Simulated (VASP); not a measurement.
# VCrO4 (Cmcm) in VASP: single point with PBEsol+U

Aim: the single point of VCrO4 with PBEsol+U.

All numbers are computed with VASP 6.6.1; they aren't measurements. Logs are shortened: lines on timing, memory, paths and dates and some standing lists are left out, and cuts for length are marked.

**1. The cell of the first run**

It takes space group Cmcm (No. 63, orthorhombic). Conventional cell: a = 5.559 Å, b = 8.274 Å, c = 6.041 Å, α = 90.00°, β = 90.00°, γ = 90.00°. Within 2.2 Å of V (site symmetry m2m) lie 4 O at 1.66 to 1.79 Å. Cr (site symmetry 2/m) has 6 O at 1.96 to 2.00 Å within 2.6 Å. Within 2.4 Å of O (site symmetry m) lie 1 V at 1.79 Å and 2 Cr at 2.00 Å. O (site symmetry m) has 1 V at 1.66 Å and 1 Cr at 1.96 Å within 2.2 Å.

**2. Single point, PBEsol+U, collinear spin, antiferromagnetic start**

INCAR reads:

```
PREC = Accurate
ENCUT = 520
EDIFF = 1E-6
ISMEAR = 0
SIGMA = 0.01
LREAL = Auto
LASPH = True
NELM = 150
ALGO = Normal
ISIF = 2
LWAVE = False
LCHARG = False
ISPIN = 2
MAGMOM = 0 0 0 0 0 0 0 0 2.4 2.4 2.4 2.4 -2.4 -2.4 -2.4 -2.4 0 0 0 0 0 0 0 0 0 0 0 0 0 0 0 0 0 0 0 0 0 0 0 0 0 0 0 0 0 0 0 0
LORBIT = 11
LMAXMIX = 4
LDAU = True
LDAUTYPE = 2
LDAUL = 2 2 -1
LDAUU = 4 4 0
LDAUJ = 0 0 0
LDAUPRINT = 1
GGA = PS
NBANDS = 230
```

KPOINTS reads:

```
Automatic mesh
0
Gamma
  1 1 1
```

POSCAR reads:

```
VCrO4
1.0
    0.0000000000      8.2741084100      6.0410801900
    5.5593697300     -0.0000002300      6.0410805100
    5.5593697300      8.2741086400     -0.0000003200
V Cr O
8 8 32
Direct
    0.0527428137      0.6972571864      0.3027428136
    0.0527428137      0.6972571864      0.8027428136
    0.5527428137      0.1972571864      0.3027428136
    0.5527428137      0.1972571864      0.8027428136
    0.4472571863      0.8027428136      0.1972571864
    0.4472571863      0.8027428136      0.6972571864
    0.9472571863      0.3027428136      0.1972571864
    0.9472571863      0.3027428136      0.6972571864
    0.0000000000      0.0000000000      0.0000000000
    0.0000000000      0.0000000000      0.5000000000
    0.5000000000      0.5000000000      0.0000000000
    0.5000000000      0.5000000000      0.5000000000
    0.2500000000      0.2500000000      0.2500000000
    0.2500000000      0.2500000000      0.7500000000
    0.7500000000      0.7500000000      0.2500000000
    0.7500000000      0.7500000000      0.7500000000
    0.2534643826      0.9965356272      0.2686199306
    0.2534643826      0.9965356272      0.7686199306
    0.7534643826      0.4965356272      0.2686199306
    0.7534643826      0.4965356272      0.7686199306
    0.2465356174      0.5034643728      0.2313800694
    0.2465356174      0.5034643728      0.7313800694
    0.7465356174      0.0034643728      0.2313800694
    0.7465356174      0.0034643728      0.7313800694
    0.4813800596      0.2686199306      0.4965356272
    0.4813800596      0.2686199306      0.9965356272
    0.9813800596      0.7686199306      0.4965356272
    0.9813800596      0.7686199306      0.9965356272
    0.0186199404      0.2313800694      0.0034643728
    0.0186199404      0.2313800694      0.5034643728
    0.5186199404      0.7313800694      0.0034643728
    0.5186199404      0.7313800694      0.5034643728
    0.1169577542      0.3528057158      0.1471942842
    0.1169577542      0.3528057158      0.6471942842
    0.6169577542      0.8528057158      0.1471942842
    0.6169577542      0.8528057158      0.6471942842
    0.1028057387      0.8669577587      0.1330422413
    0.1028057387      0.8669577587      0.6330422413
    0.6028057387      0.3669577587      0.1330422413
    0.6028057387      0.3669577587      0.6330422413
    0.3830422458      0.1471942842      0.3528057158
    0.3830422458      0.1471942842      0.8528057158
    0.8830422458      0.6471942842      0.3528057158
    0.8830422458      0.6471942842      0.8528057158
    0.3971942613      0.6330422413      0.3669577587
    0.3971942613      0.6330422413      0.8669577587
    0.8971942613      0.1330422413      0.3669577587
    0.8971942613      0.1330422413      0.8669577587
```

Potentials or basis: VASP PAW PBE potentials, release 64 (V_sv, Cr_pv, O).

On the command line:

```console
cat potpaw_PBE.64/V_sv/POTCAR potpaw_PBE.64/Cr_pv/POTCAR potpaw_PBE.64/O/POTCAR > POTCAR
mpirun -np 1 vasp_gam > vasp.out
```

OUTCAR:

```text
PREC = Accurate
   ENCUT = 520
   EDIFF = 1E-6
   ISMEAR = 0
   LREAL = Auto
   LASPH = True
   NELM = 150
   ISIF = 2
   ISPIN = 2
   LORBIT = 11
   GGA = PS

 ion  position               nearest neighbor table
   1  0.053  0.697  0.303-  43 1.66  37 1.66  21 1.79  27 1.79
   2  0.053  0.697  0.803-  44 1.66  38 1.66  22 1.79  28 1.79
   3  0.553  0.197  0.303-  41 1.66  39 1.66  23 1.79  25 1.79
   4  0.553  0.197  0.803-  42 1.66  40 1.66  24 1.79  26 1.79
   5  0.447  0.803  0.197-  35 1.66  45 1.66  17 1.79  31 1.79
   6  0.447  0.803  0.697-  36 1.66  46 1.66  18 1.79  32 1.79
   7  0.947  0.303  0.197-  33 1.66  47 1.66  19 1.79  29 1.79
   8  0.947  0.303  0.697-  34 1.66  48 1.66  20 1.79  30 1.79
   9  0.000  0.000  0.000-  37 1.96  48 1.96  28 2.00  29 2.00  18 2.00  23 2.00  14 3.02  15 3.02
[... 33 lines left out ...]
  35  0.617  0.853  0.147-   5 1.66  15 1.96
  36  0.617  0.853  0.647-   6 1.66  16 1.96
  37  0.103  0.867  0.133-   1 1.66   9 1.96
  38  0.103  0.867  0.633-   2 1.66  10 1.96
[... 8 lines left out ...]
  47  0.897  0.133  0.367-   7 1.66  10 1.96
  48  0.897  0.133  0.867-   8 1.66   9 1.96

  LATTYP: Found a face centered orthorhombic cell.
 ALAT       =    11.1187394600
 B/A-ratio  =     1.0866484518
 C/A-ratio  =     1.4883177486

  Lattice vectors:

 A1 = (   0.0000000000,   8.2741088700,  -6.0410808300)
 A2 = (   5.5593697300,   8.2741086400,  -0.0000003200)
 A3 = (   5.5593697300,   0.0000002300,  -6.0410805100)

Analysis of symmetry for initial positions (statically):
=====================================================================
 Subroutine PRICEL returns following result:

  LATTYP: Found a base centered orthorhombic cell.
 ALAT       =     5.5593697300
 B/A-ratio  =     1.4883177486
 C/A-ratio  =     1.0866484518
[... 12 lines left out ...]
 Subroutine GETGRP returns: Found  8 space group operations
 (whereof  4 operations were pure point group operations)
 out of a pool of  8 trial point group operations.

The static configuration has the point symmetry C_2h.
 The point group associated with its full space group is D_2h.

Analysis of symmetry for dynamics (positions and initial velocities):
=====================================================================
 Subroutine PRICEL returns following result:

  LATTYP: Found a base centered orthorhombic cell.
 ALAT       =     5.5593697300
 B/A-ratio  =     1.4883177486
 C/A-ratio  =     1.0866484518
[... 12 lines left out ...]
 Subroutine GETGRP returns: Found  8 space group operations
 (whereof  4 operations were pure point group operations)
 out of a pool of  8 trial point group operations.

The dynamic configuration has the point symmetry C_2h.
 The point group associated with its full space group is D_2h.

Analysis of structural, dynamic, and magnetic symmetry:
=====================================================================
 Subroutine PRICEL returns following result:

  LATTYP: Found a base centered orthorhombic cell.
 ALAT       =     5.5593697300
 B/A-ratio  =     1.4883177486
 C/A-ratio  =     1.0866484518
[... 12 lines left out ...]
 Subroutine GETGRP returns: Found  8 space group operations
 (whereof  4 operations were pure point group operations)
 out of a pool of  8 trial point group operations.

The overall configuration has the point symmetry C_2h.
 The point group associated with its full space group is D_2h.

 Subroutine INISYM returns: Found  8 space group operations
 (whereof  4 operations are pure point group operations),
 and found     4 'primitive' translations

----------------------------------------------------------------------------------------
[... 109 lines left out ...]
     AMIX_MAG =   1.60;   BMIX_MAG =  1.00
  volume/ion in A,a.u.               =      11.58        78.14
  Fermi-wavevector in a.u.,A,eV,Ry     =   1.457269  2.753839 28.893780  2.123633
  Thomas-Fermi vector in A             =   2.574090
   LORBIT       =     11    0 simple, 1 ext, 2 COOP (PROOUT), +10 PAW based schemes
 LDA+U is selected, type is set to LDAUTYPE =  2
   angular momentum for each species LDAUL =     2    2   -1
   U (eV)           for each species LDAUU =   4.0  4.0  0.0
   J (eV)           for each species LDAUJ =   0.0  0.0  0.0
   GGA     = PS    functional components
   LHFCALC =     F    Hartree Fock is set to
   AEXX    =    0.0000 exact exchange contribution
   IVDW    =     0    specifies the selected vdW correction
   LEPSILON=     F    determine dielectric tensor
   LRPA    =     F    only Hartree local field effects (RPA)
 spin polarized calculation
 Gauss-broadening in eV      SIGMA  =   0.01
  energy-cutoff  :      520.00
  volume of cell :      555.77
 maximum number of plane-waves:      7501
 NGX is ok and might be reduce to    80
   NGX = 39   NGY = 31   NGZ = 37

 number of electron     392.0000000 magnetization      -0.0000000

atom =   1  type =  1  l = 2

 onsite density matrix

spin component  1
[... 512 lines left out ...]
  o =  0.0392  v = -0.0000  0.2310  0.8446 -0.0000 -0.4830  0.0000  0.0000  0.0000  0.0000  0.0000      0.0000  0.0000  0.0000  0.0000  0.0000  0.0000  0.0000  0.0000  0.0000  0.0000
  o =  0.0500  v =  0.9878 -0.0000  0.0000  0.1558 -0.0000  0.0000  0.0000  0.0000  0.0000  0.0000      0.0000  0.0000  0.0000  0.0000  0.0000  0.0000  0.0000  0.0000  0.0000  0.0000
  o =  0.0527  v =  0.0000  0.9440 -0.0744  0.0000  0.3215  0.0000  0.0000  0.0000  0.0000  0.0000      0.0000  0.0000  0.0000  0.0000  0.0000  0.0000  0.0000  0.0000  0.0000  0.0000
  o =  0.1999  v = -0.1558 -0.0000  0.0000  0.9878  0.0000  0.0000  0.0000  0.0000  0.0000  0.0000      0.0000  0.0000  0.0000  0.0000  0.0000  0.0000  0.0000  0.0000  0.0000  0.0000
  o =  0.2177  v =  0.0000 -0.2357  0.5302 -0.0000  0.8145  0.0000  0.0000  0.0000  0.0000  0.0000      0.0000  0.0000  0.0000  0.0000  0.0000  0.0000  0.0000  0.0000  0.0000  0.0000
  o =  0.2939  v =  0.0000  0.0000  0.0000  0.0000  0.0000  0.1536  0.0000 -0.0000 -0.9881 -0.0000      0.0000  0.0000  0.0000  0.0000  0.0000  0.0000  0.0000  0.0000  0.0000  0.0000
  o =  0.2978  v =  0.0000  0.0000  0.0000  0.0000  0.0000  0.0000  0.2211 -0.5234  0.0000 -0.8229      0.0000  0.0000  0.0000  0.0000  0.0000  0.0000  0.0000  0.0000  0.0000  0.0000
  o =  0.9370  v =  0.0000  0.0000  0.0000  0.0000  0.0000 -0.9881 -0.0000  0.0000 -0.1536 -0.0000      0.0000  0.0000  0.0000  0.0000  0.0000  0.0000  0.0000  0.0000  0.0000  0.0000
  o =  0.9419  v =  0.0000  0.0000  0.0000  0.0000  0.0000  0.0000  0.7104  0.6646  0.0000 -0.2318      0.0000  0.0000  0.0000  0.0000  0.0000  0.0000  0.0000  0.0000  0.0000  0.0000
  o =  0.9470  v =  0.0000  0.0000  0.0000  0.0000  0.0000  0.0000 -0.6682  0.5333  0.0000 -0.5187      0.0000  0.0000  0.0000  0.0000  0.0000  0.0000  0.0000  0.0000  0.0000  0.0000

 number of electron     392.0000048 magnetization       0.0000000

 Free energy of the ion-electron system (eV)
  ---------------------------------------------------
  ext. energy  EPLUGINS =         0.00000000
  ---------------------------------------------------
  free energy    TOTEN  =      -377.73960767 eV

  energy without entropy =     -377.73960767  energy(sigma->0) =     -377.73960767

 E-fermi :   2.7717     XC(G=0): -10.8921

 val. band max:        2.6340108228   @ k =   0.0000   0.0000   0.0000
 cond. band min:       5.4191521216   @ k =   0.0000   0.0000   0.0000
 fundamental gap:      2.7851412987
 Fermi energy:         2.7716520470

 spin component 1

 k-point     1 :       0.0000    0.0000    0.0000
  band No.  band energies     occupation
      1     -61.6823      1.00000
      2     -61.6822      1.00000
      3     -61.6821      1.00000
      4     -61.6821      1.00000
      5     -61.6821      1.00000
      6     -61.6821      1.00000
[... 200 lines left out ...]
    207       6.0122      0.00000
    208       6.1530      0.00000
 Fermi energy:         2.7716520470

 spin component 2

 k-point     1 :       0.0000    0.0000    0.0000
  band No.  band energies     occupation
      1     -61.6823      1.00000
      2     -61.6822      1.00000
      3     -61.6821      1.00000
      4     -61.6821      1.00000
      5     -61.6821      1.00000
      6     -61.6821      1.00000
[... 200 lines left out ...]
    207       6.0122      0.00000
    208       6.1530      0.00000
 [bands above 208 left out]

------------------------ aborting loop because EDIFF is reached ----------------------------------------

  FORCE on cell =-STRESS in cart. coord.  units (eV):
  Direction    XX          YY          ZZ          XY          YZ          ZX
  --------------------------------------------------------------------------------------
  -------------------------------------------------------------------------------------
  Total       13.0341920     14.3452460     17.4522927     -0.0000000     -0.0000012     -0.0000000
  in kB       37.5753730     41.3549201     50.3120107     -0.0000000     -0.0000035     -0.0000000
  external PRESSURE =      43.0807679 kB  Pullay stress =       0.0000000 kB

 VOLUME and BASIS-vectors are now :
 -----------------------------------------------------------------------------
  energy-cutoff  :      520.00
  volume of cell :      555.77
      direct lattice vectors                 reciprocal lattice vectors
     0.000000000  8.274108410  6.041080190    -0.089938253  0.060429473  0.082766653
     5.559369730 -0.000000230  6.041080510     0.089938253 -0.060429467  0.082766648
     5.559369730  8.274108640 -0.000000320     0.089938253  0.060429467 -0.082766648

 POSITION                                       TOTAL-FORCE (eV/Angst)
 -----------------------------------------------------------------------------------
      5.55937      2.94133      4.53081         0.000000      0.473576     -0.000000
      8.33905      7.07838      4.53081         0.000000      0.473576     -0.000000
      2.77968      7.07838      4.53081         0.000000      0.473576     -0.000000
      5.55937     11.21544      4.53081         0.000000      0.473576     -0.000000
      5.55937      5.33278      7.55135         0.000000     -0.473576      0.000000
      8.33905      9.46984      7.55135         0.000000     -0.473576      0.000000
[... 40 lines left out ...]
      2.77968     10.45973      6.22374         0.000000      0.298450     -0.549282
      5.55937     14.59679      6.22374         0.000000      0.298450     -0.549282
 -----------------------------------------------------------------------------------
    total drift:                                0.000000     -0.000018      0.000033

  FREE ENERGIE OF THE ION-ELECTRON SYSTEM (eV)
  ---------------------------------------------------
  free  energy   TOTEN  =      -377.7396076681 eV

  energy  without entropy=     -377.7396076681  energy(sigma->0) =     -377.73960767

 total charge

# of ion       s       p       d       tot
------------------------------------------
    1        2.420   6.458   3.206  12.084
    2        2.420   6.458   3.206  12.084
    3        2.420   6.458   3.206  12.084
    4        2.420   6.458   3.206  12.084
    5        2.420   6.458   3.206  12.084
    6        2.420   6.458   3.206  12.084
[... 40 lines left out ...]
   47        1.585   3.440   0.000   5.025
   48        1.585   3.440   0.000   5.025
--------------------------------------------------
tot         72.015 213.307  57.220 342.542

 magnetization (x)

# of ion       s       p       d       tot
------------------------------------------
    1        0.000   0.000   0.000   0.000
    2        0.000   0.000   0.000   0.000
    3        0.000   0.000   0.000   0.000
    4        0.000   0.000   0.000   0.000
    5        0.000   0.000   0.000   0.000
    6        0.000   0.000   0.000   0.000
[... 40 lines left out ...]
   47       -0.002  -0.030   0.000  -0.032
   48       -0.002  -0.030   0.000  -0.032
--------------------------------------------------
tot          0.000   0.000   0.000   0.000
```

Run time: 18 min. Hardware: 1 thread of AMD EPYC 7R13 (Zen 3), shared host; peak memory 1.1 GiB.

What came out:

- Free energy: -377.7396 eV
- Pressure: 4.3 GPa
- Largest force: 0.625 eV/Å
- Band gap on the k mesh: 2.79 eV
- Net moment: 0.00 μB per cell
- Site moments: V +0.00; Cr +2.89, -2.89 (each value once); O +0.00, +0.03, -0.03 (each value once) μB
- Valence electrons inside the program's atomic spheres: V 12.08; Cr 10.59; O 5.05, 5.03 (each value once)

Forces in eV/Å, atoms in the order of the input:
```
V    0.000  0.474  0.000
V    0.000  0.474  0.000
V    0.000  0.474  0.000
V    0.000  0.474  0.000
V    0.000 -0.474  0.000
V    0.000 -0.474  0.000
V    0.000 -0.474  0.000
V    0.000 -0.474  0.000
Cr   0.000  0.000  0.000
Cr   0.000  0.000  0.000
Cr   0.000  0.000  0.000
Cr   0.000  0.000  0.000
Cr   0.000  0.000  0.000
Cr   0.000  0.000  0.000
Cr   0.000  0.000  0.000
Cr   0.000  0.000  0.000
O    0.197 -0.169  0.000
O    0.197 -0.169  0.000
O    0.197 -0.169  0.000
O    0.197 -0.169  0.000
O   -0.197  0.169  0.000
O   -0.197  0.169  0.000
O   -0.197  0.169  0.000
O   -0.197  0.169  0.000
O    0.197  0.169  0.000
O    0.197  0.169  0.000
O    0.197  0.169  0.000
O    0.197  0.169  0.000
O   -0.197 -0.169  0.000
O   -0.197 -0.169  0.000
O   -0.197 -0.169  0.000
O   -0.197 -0.169  0.000
O    0.000  0.298  0.549
O    0.000  0.298  0.549
O    0.000  0.298  0.549
O    0.000  0.298  0.549
O    0.000 -0.298  0.549
O    0.000 -0.298  0.549
O    0.000 -0.298  0.549
O    0.000 -0.298  0.549
O    0.000 -0.298 -0.549
O    0.000 -0.298 -0.549
O    0.000 -0.298 -0.549
O    0.000 -0.298 -0.549
O    0.000  0.298 -0.549
O    0.000  0.298 -0.549
O    0.000  0.298 -0.549
O    0.000  0.298 -0.549
```

Levels at points of the mesh, in eV from the valence-band top:
Spin up:
```csv
k point,band 194,band 195,band 196,band 197,band 198,band 199
"(0.00, 0.00, 0.00)",-0.14,0.00,0.00,2.79,3.01,3.03
```
Spin down:
| k point | band 192 | band 193 | band 194 | band 195 | band 196 | band 197 | band 198 | band 199 | band 200 | band 201 |
| --- | --- | --- | --- | --- | --- | --- | --- | --- | --- | --- |
| (0.00, 0.00, 0.00) | -0.51 | -0.16 | -0.14 | 0.00 | 0.00 | 2.79 | 3.01 | 3.03 | 3.04 | 3.08 |

Eigenvalues of the final occupation matrices:
```tsv
site	spin	trace	eigenvalues
site 1 d	1	1.63	0.23 0.24 0.33 0.37 0.45
site 1 d	2	1.63	0.23 0.24 0.33 0.37 0.45
site 2 d	1	1.63	0.23 0.24 0.33 0.37 0.45
site 2 d	2	1.63	0.23 0.24 0.33 0.37 0.45
site 3 d	1	1.63	0.23 0.24 0.33 0.37 0.45
site 3 d	2	1.63	0.23 0.24 0.33 0.37 0.45
site 4 d	1	1.63	0.23 0.24 0.33 0.37 0.45
site 4 d	2	1.63	0.23 0.24 0.33 0.37 0.45
site 5 d	1	1.63	0.23 0.24 0.33 0.37 0.45
site 5 d	2	1.63	0.23 0.24 0.33 0.37 0.45
site 6 d	1	1.63	0.23 0.24 0.33 0.37 0.45
site 6 d	2	1.63	0.23 0.24 0.33 0.37 0.45
```

Caveat: the k points lie up to 0.86 Å⁻¹ apart, too coarse for converged energies, forces and pressures; the PAW data sets were made with another functional, which shifts forces and pressure a little. A k mesh can miss the band edges.
